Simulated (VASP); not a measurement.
# Li3Pd (I4/mmm) in VASP: relaxation of volume and atoms at fixed shape with PBEsol

Aim: the relaxation of volume and atoms at fixed shape of Li3Pd with PBEsol.

Program: VASP 6.6.1. These are calculated values, not measurements. Logs are shortened: lines on timing, memory, paths and dates and some standing lists are left out, and cuts for length are marked.

## (1) The cell of the first run

It takes space group I4/mmm (No. 139, tetragonal). Conventional cell: a = 3.961 Å, b = 3.961 Å, c = 7.577 Å, α = 90.00°, β = 90.00°, γ = 90.00°. Li (site symmetry -4m2) has 8 Li at 2.74 to 2.80 Å and 4 Pd at 2.74 Å within 3.6 Å. Li (site symmetry 4/mmm) has 8 Li at 2.74 Å and 4 Pd at 2.80 Å within 3.6 Å. Within 3.6 Å of Pd (site symmetry 4/mmm) lie 12 Li at 2.74 to 2.80 Å.

## (2) Relaxation of volume and atoms at fixed shape, PBEsol

INCAR

```
SYSTEM = Li3Pd
PREC = Accurate ; ENCUT = 750
EDIFF = 1E-7 ; ISMEAR = 1
SIGMA = 0.05 ; LREAL = .FALSE.
LASPH = .TRUE. ; NELM = 120
ALGO = Normal ; ISIF = 8
LWAVE = .FALSE. ; LCHARG = .FALSE.
GGA = PS ; IBRION = 2
NSW = 80 ; EDIFFG = -0.03
GGA_COMPAT = .FALSE. ; NELMIN = 4
```

KPOINTS

```
regular mesh
0
G
  15 15 15
  0 0 0
```

POSCAR

```
Li3Pd
1.0
   -1.9807360000      1.9807360000      3.7885180000
    1.9807360000     -1.9807360000      3.7885180000
    1.9807360000      1.9807360000     -3.7885180000
Li Pd
3 1
Direct
    0.7500000000      0.2500000000      0.5000000000
    0.2500000000      0.7500000000      0.5000000000
    0.5000000000      0.5000000000      0.0000000000
    0.0000000000      0.0000000000      0.0000000000
```

Potentials or basis: VASP PAW PBE potentials, release 64 (Li_sv, Pd).

Started as:

```console
$ cat potpaw_PBE.64/Li_sv/POTCAR potpaw_PBE.64/Pd/POTCAR > POTCAR
$ mpirun -np 1 vasp_std > vasp.out
```

OUTCAR:

```text
SYSTEM = Li3Pd
   PREC = Accurate
   ENCUT = 750
   EDIFF = 1E-7
   ISMEAR = 1
   LREAL = .FALSE.
   LASPH = .TRUE.
   NELM = 120
   ISIF = 8
   GGA = PS
   IBRION = 2
   NSW = 80
   EDIFFG = -0.03
   NELMIN = 4

 ion  position               nearest neighbor table
   1  0.750  0.250  0.500-   4 2.74   4 2.74   4 2.74   4 2.74
   2  0.250  0.750  0.500-   4 2.74   4 2.74   4 2.74   4 2.74
   3  0.500  0.500  0.000-   4 2.80   4 2.80   4 2.80   4 2.80
   4  0.000  0.000  0.000-   1 2.74   2 2.74   1 2.74   2 2.74   1 2.74   2 2.74   1 2.74   2 2.74
                             3 2.80   3 2.80   3 2.80   3 2.80

  LATTYP: Found a body centered tetragonal cell.
 ALAT       =     3.9614720000
 C/A-ratio  =     1.9126819526

  Lattice vectors:

 A1 = (  -1.9807360000,   1.9807360000,   3.7885180000)
 A2 = (   1.9807360000,  -1.9807360000,   3.7885180000)
 A3 = (   1.9807360000,   1.9807360000,  -3.7885180000)

Analysis of symmetry for initial positions (statically):
=====================================================================
 Subroutine PRICEL returns:
 Original cell was already a primitive cell.

 Routine SETGRP: Setting up the symmetry group for a
 body centered tetragonal supercell.

 Subroutine GETGRP returns: Found 16 space group operations
 (whereof 16 operations were pure point group operations)
 out of a pool of 16 trial point group operations.

The static configuration has the point symmetry D_4h.

Analysis of symmetry for dynamics (positions and initial velocities):
=====================================================================
 Subroutine PRICEL returns:
 Original cell was already a primitive cell.

 Routine SETGRP: Setting up the symmetry group for a
 body centered tetragonal supercell.

 Subroutine GETGRP returns: Found 16 space group operations
 (whereof 16 operations were pure point group operations)
 out of a pool of 16 trial point group operations.

The dynamic configuration has the point symmetry D_4h.

 Subroutine INISYM returns: Found 16 space group operations
 (whereof 16 operations are pure point group operations),
 and found     1 'primitive' translations

----------------------------------------------------------------------------------------

                                     Primitive cell

  volume of cell :      59.4542

  direct lattice vectors                    reciprocal lattice vectors
    -1.980736000  1.980736000  3.788518000     0.000000000  0.252431419  0.131977728
     1.980736000 -1.980736000  3.788518000     0.252431419  0.000000000  0.131977728
     1.980736000  1.980736000 -3.788518000     0.252431419  0.252431419  0.000000000

  length of vectors
     4.711634413  4.711634413  4.711634413     0.284850386  0.284850386  0.356991937

  position of ions in fractional coordinates (direct lattice)
     0.750000000  0.250000000  0.500000000
     0.250000000  0.750000000  0.500000000
     0.500000000  0.500000000  0.000000000
     0.000000000  0.000000000  0.000000000

  ion indices of the primitive-cell ions
   primitive index   ion index
                 1           1
                 2           2
                 3           3
                 4           4

----------------------------------------------------------------------------------------

 KPOINTS: regular mesh

Automatic generation of k-mesh.
 Grid dimensions read from file:
 generate k-points for:   15   15   15

 Generating k-lattice:

  Cartesian coordinates                     Fractional coordinates (reciprocal lattice)
     0.000000000  0.016828761  0.008798515     0.066666667  0.000000000  0.000000000
     0.016828761  0.000000000  0.008798515     0.000000000  0.066666667  0.000000000
     0.016828761  0.016828761  0.000000000     0.000000000  0.000000000  0.066666667

  Length of vectors
     0.018990026  0.018990026  0.023799462

  Shift w.r.t. Gamma in fractional coordinates (k-lattice)
     0.000000000  0.000000000  0.000000000

 Subroutine IBZKPT returns following result:
 ===========================================

 Found    288 irreducible k-points:

 Following reciprocal coordinates:
            Coordinates               Weight
  0.000000  0.000000  0.000000      1.000000
  0.066667 -0.000000  0.000000      8.000000
  0.133333  0.000000 -0.000000      8.000000
  0.200000  0.000000 -0.000000      8.000000
  0.266667  0.000000 -0.000000      8.000000
  0.333333  0.000000 -0.000000      8.000000
[... 16 lines left out ...]
  0.133333  0.133333  0.000000      8.000000
  0.200000  0.133333 -0.000000     16.000000
 [... further k-points ...]
   k-points           NKPTS =    288   k-points in BZ     NKDIM =    288   number of bands    NBANDS=     13
   number of dos      NEDOS =    301   number of ions     NIONS =      4
   total plane-waves  NPLWV =  74088
   dimension x,y,z NGX =    42 NGY =   42 NGZ =   42
   dimension x,y,z NGXF=    84 NGYF=   84 NGZF=   84
   ions per type =               3   1
   NGX,Y,Z   is equivalent  to a cutoff of  14.82, 14.82, 14.82 a.u.
   NGXF,Y,Z  is equivalent  to a cutoff of  29.64, 29.64, 29.64 a.u.
 SYSTEM =  Li3Pd
   PREC   = accura    normal or accurate (medium, high low for compatibility)
   ISTART =      0    job   : 0-new  1-cont  2-samecut
   ICHARG =      2    charge: 1-file 2-atom 10-const
   ISPIN  =      1    spin polarized calculation?
   LNONCOLLINEAR =      F non collinear calculations
   LSORBIT =      F    spin-orbit coupling
   LASPH  =      T    aspherical Exc in radial PAW
   ENCUT  =  750.0 eV  55.12 Ry    7.42 a.u.  10.52 10.52 10.52*2*pi/ulx,y,z
   NELM   =    120;   NELMIN=  4; NELMDL= -5     # of ELM steps
   EDIFF  = 0.1E-06   stopping-criterion for ELM
   LREAL  =      F    real-space projection
   EDIFFG = -.3E-01   stopping-criterion for IOM
   NSW    =     80    number of steps for IOM
   IBRION =      2    ionic relax: 0-MD 1-quasi-New 2-CG
   NFREE  =      1    steps in history (QN), initial steepest desc. (CG)
   ISIF   =      8    stress and relaxation
   ISYM   =      2    0-nonsym 1-usesym 2-fastsym
   POTIM  = 0.5000    time-step for ionic-motion
   TEBEG  =    0.0;   TEEND  =   0.0 temperature during run
   PSTRESS=    0.0 pullay stress
   NELECT =      19.0000    total number of electrons
   NUPDOWN=      -1.0000    fix difference up-down
   EMIN   =  10.00;   EMAX   =-10.00  energy-range for DOS
   EFERMI =   0.00;   METHOD = LEGACY
   ISMEAR =     1;   SIGMA  =   0.05  broadening in eV -4-tet -1-fermi 0-gaus
   EFERMI_NEDOS =   21; number of points for ismear=-14 and -15
   IALGO  =     38    algorithm
   IMIX   =      4    mixing-type and parameters
     AMIX     =   0.40;   BMIX     =  1.00
     AMIX_MAG =   1.60;   BMIX_MAG =  1.00
  volume/ion in A,a.u.               =      14.86       100.30
  Fermi-wavevector in a.u.,A,eV,Ry     =   1.119262  2.115099 17.044671  1.252748
  Thomas-Fermi vector in A             =   2.255900
   LORBIT       =      0    0 simple, 1 ext, 2 COOP (PROOUT), +10 PAW based schemes
   GGA     = PS    functional components
   LHFCALC =     F    Hartree Fock is set to
   AEXX    =    0.0000 exact exchange contribution
   IVDW    =     0    specifies the selected vdW correction
   LEPSILON=     F    determine dielectric tensor
   LRPA    =     F    only Hartree local field effects (RPA)
 conjugate gradient relaxation of ions
 non-spin polarized calculation
 Methfessel and Paxton  Order N= 1 SIGMA  =   0.05
  energy-cutoff  :      750.00
  volume of cell :       59.45
 maximum number of plane-waves:      2797
 NGX is ok and might be reduce to    42
   NGX = 21   NGY = 21   NGZ = 21

--------------------------------------- Ionic step        1  -------------------------------------------

 number of electron      18.9999995 magnetization

 Free energy of the ion-electron system (eV)
  ---------------------------------------------------
  ext. energy  EPLUGINS =         0.00000000
  ---------------------------------------------------
  free energy    TOTEN  =       -12.84169964 eV

  energy without entropy =      -12.84163132  energy(sigma->0) =      -12.84167686

------------------------ aborting loop because EDIFF is reached ----------------------------------------

  FORCE on cell =-STRESS in cart. coord.  units (eV):
  Direction    XX          YY          ZZ          XY          YZ          ZX
  --------------------------------------------------------------------------------------
  -------------------------------------------------------------------------------------
  Total       -0.5498026     -0.5498026     -0.7730981      0.0000000      0.0000000      0.0000000
  in kB      -14.8161326    -14.8161326    -20.8335194      0.0000000      0.0000000      0.0000000
  external PRESSURE =     -16.8219282 kB  Pullay stress =       0.0000000 kB
[... 61 lines left out ...]
  energy  without entropy=      -12.8524198618  energy(sigma->0) =      -12.85245966

--------------------------------------- Ionic step        3  -------------------------------------------

 number of electron      19.0000006 magnetization

 Free energy of the ion-electron system (eV)
  ---------------------------------------------------
  ext. energy  EPLUGINS =         0.00000000
  ---------------------------------------------------
  free energy    TOTEN  =       -12.85631102 eV

  energy without entropy =      -12.85629541  energy(sigma->0) =      -12.85630582

 E-fermi :   3.6509     XC(G=0):  -9.4155

 val. band max:        3.6429357095   @ k =   0.4000   0.2667   0.1333
 cond. band min:       3.6574124824   @ k =   0.3333   0.3333   0.1333
 fundamental gap:      0.0144767729
 Fermi energy:         3.6508700444

 k-point     1 :       0.0000    0.0000    0.0000
  band No.  band energies     occupation
      1     -41.4673      2.00000
      2     -41.3153      2.00000
      3     -41.2817      2.00000
      4      -1.0906      2.00000
      5       0.8558      2.00000
      6       1.1554      2.00000
      7       1.1554      2.00000
      8       1.2030      2.00000
      9       1.6388      2.00000
     10       6.4639      0.00000
     11       8.7659      0.00000
     12       8.7659      0.00000
     13       9.6109      0.00000
[... 353 lines left out ...]
 k-point    24 :       0.2000    0.1333   -0.0000
  band No.  band energies     occupation
      1     -41.4628      2.00000
      2     -41.3135      2.00000
      3     -41.2872      2.00000
      4      -0.4353      2.00000
      5       0.9824      2.00000
      6       1.0413      2.00000
      7       1.2182      2.00000
      8       1.3030      2.00000
      9       1.5031      2.00000
     10       5.4533      0.00000
     11       6.2835      0.00000
     12       6.8281      0.00000
     13       9.4853      0.00000

 [... further k-points ...]

------------------------ aborting loop because EDIFF is reached ----------------------------------------

  FORCE on cell =-STRESS in cart. coord.  units (eV):
  Direction    XX          YY          ZZ          XY          YZ          ZX
  --------------------------------------------------------------------------------------
  -------------------------------------------------------------------------------------
  Total        0.1065386      0.1065386     -0.1268971      0.0000000      0.0000000      0.0000000
  in kB        3.0139490      3.0139490     -3.5898853      0.0000000      0.0000000      0.0000000
  external PRESSURE =       0.8126709 kB  Pullay stress =       0.0000000 kB
[... 19 lines left out ...]
  FREE ENERGIE OF THE ION-ELECTRON SYSTEM (eV)
  ---------------------------------------------------
  free  energy   TOTEN  =       -12.8563110206 eV

  energy  without entropy=      -12.8562954078  energy(sigma->0) =      -12.85630582

 reached required accuracy - stopping structural energy minimisation
```

Run time: 12 min. Hardware: 1 thread of AMD EPYC 9R14 (Zen 4), shared host; peak memory 0.53 GiB.

Results:

```yaml
Free_energy: -12.8563 eV
Relaxed_volume: 14.16 Å³/atom
Relaxed_cell: a = 4.636 Å, b = 4.636 Å, c = 4.636 Å, α = 130.28°, β = 130.28°, γ = 72.96°
Space_group_after_relaxing_to_0.1_Å: I4/mmm (No. 139)
Energy_gained_by_relaxing: 3.7 meV/atom
Ionic_steps: 3
Pressure_after_relaxing: 0.1 GPa
Band_gap_on_the_k_mesh: zero (an odd number of electrons rules out a gap without spin polarisation)
```

Step by step:
| step | energy change (eV) | largest force (eV/Å) | pressure (GPa) | volume (Å³) |
| --- | --- | --- | --- | --- |
| 1 | 0.0000 | 0.0000 | -1.68 | 59.45 |
| 2 | -0.0108 | 0.0000 | -0.91 | 58.12 |
| 3 | -0.0146 | 0.0000 | 0.08 | 56.63 |

Final structure:
```
Li Pd
1.0
    -1.94892    1.94892    3.72766
     1.94892   -1.94892    3.72766
     1.94892    1.94892   -3.72766
Li Pd
3 1
Direct
  0.75000 0.25000 0.50000
  0.25000 0.75000 0.50000
  0.50000 0.50000 0.00000
  0.00000 0.00000 0.00000
```

Caveat: the PAW data sets were made with another functional, which shifts forces and pressure a little.
